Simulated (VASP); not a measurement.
# A VASP study of VO2 (PBEsol + U): structure first, properties next, part 14 of 14

What structure does VO2 take at this level, and what are its properties? The start is a cell from a database of measured crystal structures.

VASP 6.6.1, plane waves and PAW; the level of theory is named at each step.

Still holding for the runs below: The magnetic order is the lowest of the few collinear ones that converged above; longer or canted patterns were not tried.

So far, gap on the k-mesh (eV): step 2 (magnetic order: ferromagnetic) 1.48; step 11 (single point with fields (PBEsol + U)) 1.25; step 13 (total and projected DOS (PBEsol + U)) 1.20; step 15 (volume scan with PBEsol + U, volume scale 0.94) 1.41; step 16 (volume scan with PBEsol + U, volume scale 0.96) 1.36.

The database entry behind the starting cell differs from later determinations by our own check (a about 0.6 % short), so it need not match the best structure at ambient conditions.

### Step 17. Volume scan with PBEsol + U, volume scale 0.98

Level of this step: PBEsol, DFT+U (V d 5 eV), spin-polarised from a ferromagnetic start; plane waves and PAW (V_sv, O) (VASP).

INCAR reads:

```
SYSTEM = VO2
PREC = Accurate
ENCUT = 520
EDIFF = 1E-06
NELM = 100
ISMEAR = 0
SIGMA = 0.05
LREAL = .FALSE.
ALGO = Normal
GGA = PS
NBANDS = 36
ISPIN = 2
MAGMOM = 1.089 1.089 -0.056 -0.056 -0.056 -0.056
LDAU = .TRUE.
LDAUTYPE = 2
LDAUL = 2 -1
LDAUU = 5 0
LDAUJ = 0 0
LDAUPRINT = 1
LASPH = .TRUE.
LMAXMIX = 4
LORBIT = 11
LWAVE = .FALSE.
LCHARG = .FALSE.
KPAR = 8
ISIF = 2
```

POSCAR reads:

```
VO2
1.0
    4.4474955963      0.0000000000      0.0000000000
    0.0000000000      4.4474955963      0.0000000000
    0.0000000000      0.0000000000      2.9988289357
V O
2 4
Direct
    0.0000000000      0.0000000000      0.0000000000
    0.5000000000      0.5000000000      0.5000000000
    0.3003669100      0.3003669100      0.0000000000
    0.1996330900      0.8003669100      0.5000000000
    0.6996330900      0.6996330900      0.0000000000
    0.8003669100      0.1996330900      0.5000000000
```

KPOINTS reads:

```
Automatic mesh
0
Gamma
5 5 7
0 0 0
```

PAW data sets: V_sv and O (PBE family, release 64).

The run is started by

```bash
> mpirun -np 8 vasp_std
```

Output:

```text
[... set-up lines as in an earlier step ...]
 entering main loop
       N       E                     dE             d eps       ncg     rms          rms(c)
DAV:   1     0.636838287685E+03    0.63684E+03   -0.27034E+04  3456   0.151E+03
DAV:   2    -0.921042464297E+01   -0.64605E+03   -0.60527E+03  3660   0.478E+02
DAV:   3    -0.617572949496E+02   -0.52547E+02   -0.51750E+02  3792   0.145E+02
DAV:   4    -0.626122494872E+02   -0.85495E+00   -0.85233E+00  3980   0.194E+01
[...]
DAV:  15    -0.464755228631E+02   -0.99011E-05   -0.20707E-05  3888   0.384E-02    0.249E-02
DAV:  16    -0.464755272773E+02   -0.44143E-05   -0.80439E-06  3448   0.271E-02    0.661E-03
DAV:  17    -0.464755276295E+02   -0.35221E-06   -0.11522E-06  2244   0.905E-03
   1 F= -.46475528E+02 E0= -.46475528E+02  d E =-.664850E-27  mag=     2.0000
```

Run time: 25 s. Hardware: 8 MPI ranks of AMD EPYC 7R43, shared host; peak memory 1.8 GiB; 3 min of CPU time.

OUTCAR, selected parts (step 17):

```text
  Total        1.8267299      1.8267299      2.0873495     -0.0000000      0.0000000      0.0000000
  in kB       49.3403436     49.3403436     56.3797323     -0.0000000      0.0000000      0.0000000
  external PRESSURE =      51.6868065 kB  Pullay stress =       0.0000000 kB

 POSITION                                       TOTAL-FORCE (eV/Angst)
 -----------------------------------------------------------------------------------
      0.00000      0.00000      0.00000         0.000000      0.000000      0.000000
      2.22375      2.22375      1.49941         0.000000      0.000000      0.000000
      1.33588      1.33588      0.00000        -0.010522     -0.010522     -0.000000
      0.88787      3.55963      1.49941         0.010522     -0.010522     -0.000000
      3.11162      3.11162      0.00000         0.010522      0.010522      0.000000
      3.55963      0.88787      1.49941        -0.010522      0.010522      0.000000
 -----------------------------------------------------------------------------------
    total drift:                                0.000000      0.000000      0.000000

  FREE ENERGIE OF THE ION-ELECTRON SYSTEM (eV)
  ---------------------------------------------------
  free  energy   TOTEN  =       -46.4755276295 eV

  energy  without entropy=      -46.4755276295  energy(sigma->0) =      -46.47552763

 magnetization (x)
# of ion       s       p       d       tot
------------------------------------------
    1        0.015   0.013   1.054   1.082
    2        0.015   0.013   1.054   1.082
    3       -0.002  -0.050   0.000  -0.052
    4       -0.002  -0.050   0.000  -0.052
    5       -0.002  -0.050   0.000  -0.052
    6       -0.002  -0.050   0.000  -0.052
--------------------------------------------------
tot          0.020  -0.173   2.108   1.955

[... 1 part as in an earlier step ...]

[... 2 further parts left out ...]
[key lines of the parts left out:]
E-fermi :   5.6322
```

The pressure falls from 10.96 to 5.17 GPa.

The run ends at a pressure of 5.17 GPa, with forces up to 0.015 eV/Å.

### Step 18. Volume scan with PBEsol + U, volume scale 1

INCAR is that of step 17.

POSCAR: that of step 17 with these lines changed.

```diff
@@ -2,5 +2,5 @@
 1.0
-    4.4474955963      0.0000000000      0.0000000000
-    0.0000000000      4.4474955963      0.0000000000
-    0.0000000000      0.0000000000      2.9988289357
+    4.4775471538      0.0000000000      0.0000000000
+    0.0000000000      4.4775471538      0.0000000000
+    0.0000000000      0.0000000000      3.0190919080
 V O
```

KPOINTS is that of step 17.

The run is started by

```bash
> mpirun -np 8 vasp_std
```

Output:

```text
[... set-up lines as in an earlier step ...]
 entering main loop
       N       E                     dE             d eps       ncg     rms          rms(c)
DAV:   1     0.630832983995E+03    0.63083E+03   -0.26926E+04  3464   0.150E+03
DAV:   2    -0.101526899343E+02   -0.64099E+03   -0.60189E+03  3652   0.476E+02
DAV:   3    -0.619465963668E+02   -0.51794E+02   -0.50988E+02  3836   0.144E+02
DAV:   4    -0.627808882011E+02   -0.83429E+00   -0.83171E+00  3960   0.192E+01
[...]
DAV:  15    -0.464967303457E+02   -0.10821E-04   -0.26661E-05  3912   0.505E-02    0.242E-02
DAV:  16    -0.464967357471E+02   -0.54014E-05   -0.11013E-05  3428   0.309E-02    0.723E-03
DAV:  17    -0.464967363533E+02   -0.60613E-06   -0.10060E-06  2332   0.854E-03
   1 F= -.46496736E+02 E0= -.46496736E+02  d E =-.177476E-11  mag=     2.0000
```

Wall time 27 s (8 MPI ranks); peak memory 1.9 GiB; 3.4 min of CPU time.

Parts of OUTCAR (step 18):

```text
  Total       -0.0262334     -0.0262334      0.0057388      0.0000000      0.0000000      0.0000000
  in kB       -0.6943984     -0.6943984      0.1519060      0.0000000      0.0000000      0.0000000
  external PRESSURE =      -0.4122970 kB  Pullay stress =       0.0000000 kB

 POSITION                                       TOTAL-FORCE (eV/Angst)
 -----------------------------------------------------------------------------------
      0.00000      0.00000      0.00000         0.000000     -0.000000     -0.000000
      2.23877      2.23877      1.50955         0.000000     -0.000000     -0.000000
      1.34491      1.34491      0.00000         0.003258      0.003258     -0.000000
      0.89387      3.58368      1.50955        -0.003258      0.003258     -0.000000
      3.13264      3.13264      0.00000        -0.003258     -0.003258      0.000000
      3.58368      0.89387      1.50955         0.003258     -0.003258     -0.000000
 -----------------------------------------------------------------------------------
    total drift:                                0.000000      0.000000      0.000000

  FREE ENERGIE OF THE ION-ELECTRON SYSTEM (eV)
  ---------------------------------------------------
  free  energy   TOTEN  =       -46.4967363533 eV

  energy  without entropy=      -46.4967363533  energy(sigma->0) =      -46.49673635

[... 3 parts as in an earlier step ...]

[... 1 further part left out ...]
[key lines of the parts left out:]
E-fermi :   5.2638
```

The pressure falls from 5.17 to -0.04 GPa.

The run ends at a pressure of -0.04 GPa, with forces up to 0.0046 eV/Å.

### Step 19. Volume scan with PBEsol + U, volume scale 1.02

INCAR is that of step 18.

POSCAR: that of step 18 with these lines changed.

```diff
@@ -2,5 +2,5 @@
 1.0
-    4.4775471538      0.0000000000      0.0000000000
-    0.0000000000      4.4775471538      0.0000000000
-    0.0000000000      0.0000000000      3.0190919080
+    4.5072006481      0.0000000000      0.0000000000
+    0.0000000000      4.5072006481      0.0000000000
+    0.0000000000      0.0000000000      3.0390864768
 V O
```

KPOINTS is that of step 18.

The run is started by

```bash
> mpirun -np 8 vasp_std
```

Output:

```text
[... set-up lines as in an earlier step ...]
 entering main loop
       N       E                     dE             d eps       ncg     rms          rms(c)
DAV:   1     0.625037441075E+03    0.62504E+03   -0.26889E+04  3488   0.150E+03
DAV:   2    -0.105875545243E+02   -0.63562E+03   -0.59685E+03  3640   0.474E+02
DAV:   3    -0.620719874551E+02   -0.51484E+02   -0.50685E+02  3836   0.142E+02
DAV:   4    -0.629128893442E+02   -0.84090E+00   -0.83819E+00  3964   0.192E+01
[...]
DAV:  15    -0.464807298129E+02   -0.13915E-04   -0.31522E-05  3920   0.554E-02    0.228E-02
DAV:  16    -0.464807355005E+02   -0.56876E-05   -0.11259E-05  3448   0.310E-02    0.821E-03
DAV:  17    -0.464807362640E+02   -0.76348E-06   -0.93885E-07  2380   0.802E-03
   1 F= -.46480736E+02 E0= -.46480736E+02  d E =-.489694E-25  mag=     2.0000
```

Run time: 27 s. Hardware: 8 MPI ranks; peak memory 1.8 GiB.

Parts of OUTCAR (step 19):

```text
  Total       -1.7620007     -1.7620007     -1.9411080      0.0000000      0.0000000      0.0000000
  in kB      -45.7256430    -45.7256430    -50.3736523      0.0000000      0.0000000      0.0000000
  external PRESSURE =     -47.2749794 kB  Pullay stress =       0.0000000 kB

 POSITION                                       TOTAL-FORCE (eV/Angst)
 -----------------------------------------------------------------------------------
      0.00000      0.00000      0.00000         0.000000      0.000000      0.000000
      2.25360      2.25360      1.51954         0.000000      0.000000      0.000000
      1.35381      1.35381      0.00000         0.015754      0.015754      0.000000
      0.89979      3.60741      1.51954        -0.015754      0.015754      0.000000
      3.15339      3.15339      0.00000        -0.015754     -0.015754     -0.000000
      3.60741      0.89979      1.51954         0.015754     -0.015754     -0.000000
 -----------------------------------------------------------------------------------
    total drift:                                0.000000      0.000000      0.000000

  FREE ENERGIE OF THE ION-ELECTRON SYSTEM (eV)
  ---------------------------------------------------
  free  energy   TOTEN  =       -46.4807362640 eV

  energy  without entropy=      -46.4807362640  energy(sigma->0) =      -46.48073626

 magnetization (x)
# of ion       s       p       d       tot
------------------------------------------
    1        0.014   0.013   1.069   1.097
    2        0.014   0.013   1.069   1.097
    3       -0.003  -0.058   0.000  -0.060
    4       -0.003  -0.058   0.000  -0.060
    5       -0.003  -0.058   0.000  -0.060
    6       -0.003  -0.058   0.000  -0.060
--------------------------------------------------
tot          0.019  -0.205   2.139   1.953

[... 1 part as in an earlier step ...]

[... 2 further parts left out ...]
[key lines of the parts left out:]
E-fermi :   5.1976
```

The pressure falls from -0.04 to -4.73 GPa.

The run ends at a pressure of -4.73 GPa, with forces up to 0.022 eV/Å.

### Step 20. Volume scan with PBEsol + U, volume scale 1.04

INCAR is that of step 19.

POSCAR: that of step 19 with these lines changed.

```diff
@@ -2,5 +2,5 @@
 1.0
-    4.5072006481      0.0000000000      0.0000000000
-    0.0000000000      4.5072006481      0.0000000000
-    0.0000000000      0.0000000000      3.0390864768
+    4.5364690049      0.0000000000      0.0000000000
+    0.0000000000      4.5364690049      0.0000000000
+    0.0000000000      0.0000000000      3.0588213576
 V O
```

KPOINTS is that of step 19.

The run is started by

```bash
> mpirun -np 8 vasp_std
```

Output:

```text
[... set-up lines as in an earlier step ...]
 entering main loop
       N       E                     dE             d eps       ncg     rms          rms(c)
DAV:   1     0.629755993717E+03    0.62976E+03   -0.27008E+04  3472   0.150E+03
DAV:   2    -0.946025257555E+01   -0.63922E+03   -0.60023E+03  3656   0.472E+02
DAV:   3    -0.621000256109E+02   -0.52640E+02   -0.51791E+02  3836   0.143E+02
DAV:   4    -0.630114988062E+02   -0.91147E+00   -0.90885E+00  3948   0.194E+01
[...]
DAV:  15    -0.464310297851E+02   -0.17276E-04   -0.36718E-05  3848   0.627E-02    0.224E-02
DAV:  16    -0.464310355575E+02   -0.57724E-05   -0.12559E-05  3456   0.328E-02    0.942E-03
DAV:  17    -0.464310364682E+02   -0.91073E-06   -0.11279E-06  2512   0.891E-03
   1 F= -.46431036E+02 E0= -.46431036E+02  d E =-.492730E-11  mag=     2.0000
```

Run time: 26 s. Hardware: 8 MPI ranks; peak memory 1.8 GiB.

Parts of OUTCAR (step 20):

```text
  Total       -3.3922145     -3.3922145     -3.7666180      0.0000000      0.0000000      0.0000000
  in kB      -86.3383777    -86.3383777    -95.8676656      0.0000000      0.0000000      0.0000000
  external PRESSURE =     -89.5148070 kB  Pullay stress =       0.0000000 kB

 POSITION                                       TOTAL-FORCE (eV/Angst)
 -----------------------------------------------------------------------------------
      0.00000      0.00000      0.00000         0.000000     -0.000000      0.000000
      2.26823      2.26823      1.52941         0.000000     -0.000000      0.000000
      1.36261      1.36261      0.00000         0.027061      0.027061     -0.000000
      0.90563      3.63084      1.52941        -0.027061      0.027061     -0.000000
      3.17386      3.17386      0.00000        -0.027061     -0.027061      0.000000
      3.63084      0.90563      1.52941         0.027061     -0.027061      0.000000
 -----------------------------------------------------------------------------------
    total drift:                                0.000000      0.000000      0.000000

  FREE ENERGIE OF THE ION-ELECTRON SYSTEM (eV)
  ---------------------------------------------------
  free  energy   TOTEN  =       -46.4310364682 eV

  energy  without entropy=      -46.4310364682  energy(sigma->0) =      -46.43103647

 magnetization (x)
# of ion       s       p       d       tot
------------------------------------------
    1        0.014   0.013   1.078   1.105
    2        0.014   0.013   1.078   1.105
    3       -0.003  -0.062   0.000  -0.064
    4       -0.003  -0.062   0.000  -0.064
    5       -0.003  -0.062   0.000  -0.064
    6       -0.003  -0.062   0.000  -0.064
--------------------------------------------------
tot          0.018  -0.222   2.156   1.952

[... 1 part as in an earlier step ...]

[... 2 further parts left out ...]
[key lines of the parts left out:]
E-fermi :   4.8538
```

The pressure falls from -4.73 to -8.95 GPa.

The run ends at a pressure of -8.95 GPa, with forces up to 0.038 eV/Å.

### Step 21. Volume scan with PBEsol + U, volume scale 1.06

A prediction first. A parabola through the 6 pressures of evenly scaled cells so far, P = -0.05 -247.9 t +545 t² GPa with t = ln(V/V₁) and V₁ the volume at scale 1, gives -12.65 GPa at t = +0.0583.

INCAR is that of step 20.

POSCAR: that of step 20 with these lines changed.

```diff
@@ -2,5 +2,5 @@
 1.0
-    4.5364690049      0.0000000000      0.0000000000
-    0.0000000000      4.5364690049      0.0000000000
-    0.0000000000      0.0000000000      3.0588213576
+    4.5653644910      0.0000000000      0.0000000000
+    0.0000000000      4.5653644910      0.0000000000
+    0.0000000000      0.0000000000      3.0783048215
 V O
```

KPOINTS is that of step 20.

The run is started by

```bash
> mpirun -np 8 vasp_std
```

Output:

```text
[... set-up lines as in an earlier step ...]
 entering main loop
       N       E                     dE             d eps       ncg     rms          rms(c)
DAV:   1     0.618290847621E+03    0.61829E+03   -0.26963E+04  3464   0.149E+03
DAV:   2    -0.117563506277E+02   -0.63005E+03   -0.59214E+03  3696   0.469E+02
DAV:   3    -0.622532141095E+02   -0.50497E+02   -0.49684E+02  3840   0.140E+02
DAV:   4    -0.630819216452E+02   -0.82871E+00   -0.82632E+00  3924   0.187E+01
[...]
DAV:  16    -0.463510975114E+02   -0.60408E-05   -0.14942E-05  3560   0.359E-02    0.109E-02
DAV:  17    -0.463510985396E+02   -0.10282E-05   -0.17290E-06  2744   0.103E-02    0.910E-03
DAV:  18    -0.463510987517E+02   -0.21205E-06   -0.94448E-07  2284   0.133E-02
   1 F= -.46351099E+02 E0= -.46351099E+02  d E =-.364225E-25  mag=     2.0000
```

It took 27 s on 8 MPI ranks; peak memory 1.9 GiB.

Parts of OUTCAR (step 21):

```text
  Total       -4.8981027     -4.8981027     -5.4491539     -0.0000000      0.0000000      0.0000000
  in kB     -122.3139344   -122.3139344   -136.0746164     -0.0000000      0.0000000      0.0000000
  external PRESSURE =    -126.9008284 kB  Pullay stress =       0.0000000 kB

 POSITION                                       TOTAL-FORCE (eV/Angst)
 -----------------------------------------------------------------------------------
      0.00000      0.00000      0.00000         0.000000      0.000000      0.000000
      2.28268      2.28268      1.53915         0.000000      0.000000      0.000000
      1.37128      1.37128      0.00000         0.037209      0.037209      0.000000
      0.91140      3.65397      1.53915        -0.037209      0.037209      0.000000
      3.19408      3.19408      0.00000        -0.037209     -0.037209     -0.000000
      3.65397      0.91140      1.53915         0.037209     -0.037209     -0.000000
 -----------------------------------------------------------------------------------
    total drift:                                0.000000      0.000000      0.000000

  FREE ENERGIE OF THE ION-ELECTRON SYSTEM (eV)
  ---------------------------------------------------
  free  energy   TOTEN  =       -46.3510987517 eV

  energy  without entropy=      -46.3510987517  energy(sigma->0) =      -46.35109875

 magnetization (x)
# of ion       s       p       d       tot
------------------------------------------
    1        0.014   0.012   1.087   1.113
    2        0.014   0.012   1.087   1.113
    3       -0.003  -0.066   0.000  -0.069
    4       -0.003  -0.066   0.000  -0.069
    5       -0.003  -0.066   0.000  -0.069
    6       -0.003  -0.066   0.000  -0.069
--------------------------------------------------
tot          0.018  -0.239   2.173   1.952

[... 1 part as in an earlier step ...]

[... 2 further parts left out ...]
[key lines of the parts left out:]
E-fermi :   4.8100
```

The pressure falls from -8.95 to -12.69 GPa. The parabola predicted -12.65 GPa, +0.04 GPa off.

### Step 22. The series together

Times are for 8 MPI ranks of AMD EPYC 7R43, shared host. The series side by side:

| no. | volume scale | energy above the lowest point (meV/atom) | pressure (GPa) | gap on the k-mesh (eV) | time | memory (GiB) |
| --- | --- | --- | --- | --- | --- | --- |
| 1 | 0.94 | 32.18 | 17.39 | 1.413 | 25 s | 1.8 |
| 2 | 0.96 | 14.01 | 10.96 | 1.357 | 27 s | 1.8 |
| 3 | 0.98 | 3.53 | 5.169 | 1.302 | 25 s | 1.8 |
| 4 | 1 | 0 | -0.04123 | 1.247 | 27 s | 1.9 |
| 5 | 1.02 | 2.67 | -4.727 | 1.192 | 27 s | 1.8 |
| 6 | 1.04 | 10.95 | -8.951 | 1.138 | 26 s | 1.8 |
| 7 | 1.06 | 24.27 | -12.69 | 1.084 | 27 s | 1.9 |

### Step 23. Fit for PBEsol + U

This step: Birch-Murnaghan fit, PBEsol, DFT+U (V d 5 eV); plane waves and PAW (VASP 6.6.1).

No new run; the numbers come from the runs before.

This step gave:

| Item | Value |
| --- | --- |
| pressure derivative of the bulk modulus | 4.300 |
| r.m.s. error of the fit | 3.84e-6 eV/atom |
| minimum inside the sampled range | yes |
| bulk modulus | 245.9 GPa |
| equilibrium volume of the fit | 10.10 Å³/atom |

Energy above the fitted minimum against volume:

| volume (Å³/atom) | energy above the fitted minimum (eV/atom) |
| --- | --- |
| 9.483 | 0.0322 |
| 9.684 | 0.0140 |
| 9.886 | 0.00355 |
| 10.088 | 1.7e-5 |
| 10.290 | 0.00268 |
| 10.492 | 0.0110 |
| 10.693 | 0.0243 |

The fitted volume lies +0.10 % from the relaxed one. At a finite cutoff and mesh the minimum of the energy and the zero of the stress don't quite coincide, and the relaxation stops at a threshold. The atoms bear forces along the scan, since they were held; freeing them would lower the modulus.

### Step 24. Results

| Quantity | Value |
| --- | --- |
| relaxed volume | 10.09 Å³/atom |
| relaxed conventional cell a, b, c | 4.478, 4.478, 3.019 Å |
| space group after relaxing, within 0.02 Å | P4_2/mnm (No. 136) |
| moment of the cell (8×8×11 mesh) | 2.00 μB |
| largest site moment (8×8×11 mesh) | 1.09 μB on V1 |
| band gap | 1.17 eV, indirect (least direct gap of that run 1.46 eV) |
| gap among the points of the DOS mesh alone, an upper bound | 1.20 eV |
| strongest peak of ε2, mean over directions | 3.47 eV |
| ε1 at zero frequency, no local fields, mean | 8.68 |
| bulk modulus from the fit | 246 GPa |
| volume from the fit | 10.1 Å³/atom |

In words: With PBEsol + U, VO2 relaxes to 10.09 Å³/atom in space group P4_2/mnm, has an indirect gap of 1.17 eV, keeps moments of up to 1.09 μB (8×8×11 mesh) and has a bulk modulus of 246 GPa at fixed shape and positions, an upper bound. Against the listed cell the volume lies +2.8 % (a -1.2 %, c +5.2 %). Of 5 collinear starts at PBEsol + U, the lowest ends ferromagnetic, by a margin too small to settle the order. Band structure (PBEsol + U), spin up: The path shows an indirect gap of 1.17 eV (valence top at Γ, conduction bottom at R). The least direct gap is 1.46 eV. Band structure (PBEsol + U), spin down: On this path the gap is indirect, 2.19 eV, with the valence top at Γ and the conduction bottom at R. The least direct gap is 2.55 eV. Semilocal functionals usually underestimate gaps. Only a few collinear orders were tried, on the cell as listed. No search among competing phases was made, and a listed structure need not be the one stable at ambient conditions. All values are for a static lattice at zero temperature.

[Lines on the potential files, build, host, timing and source positions are cut from VASP's logs without a mark.]

[Logs are printed without paths, hosts, clocks, repeated set-up lines and the standing remarks that a program may print on its own settings, such as how far it seeks lower states.]

[Hosts, paths, dates, database ids (printed as entryN), source tags and the programs' standing remarks are cut or masked in the printed files.]

[A measured line is paired with the nearest computed mode of its activity, which favours agreement.]

[In band tables of VASP the shares of atoms and orbitals are scaled to a sum of 1 inside the atoms' spheres.]
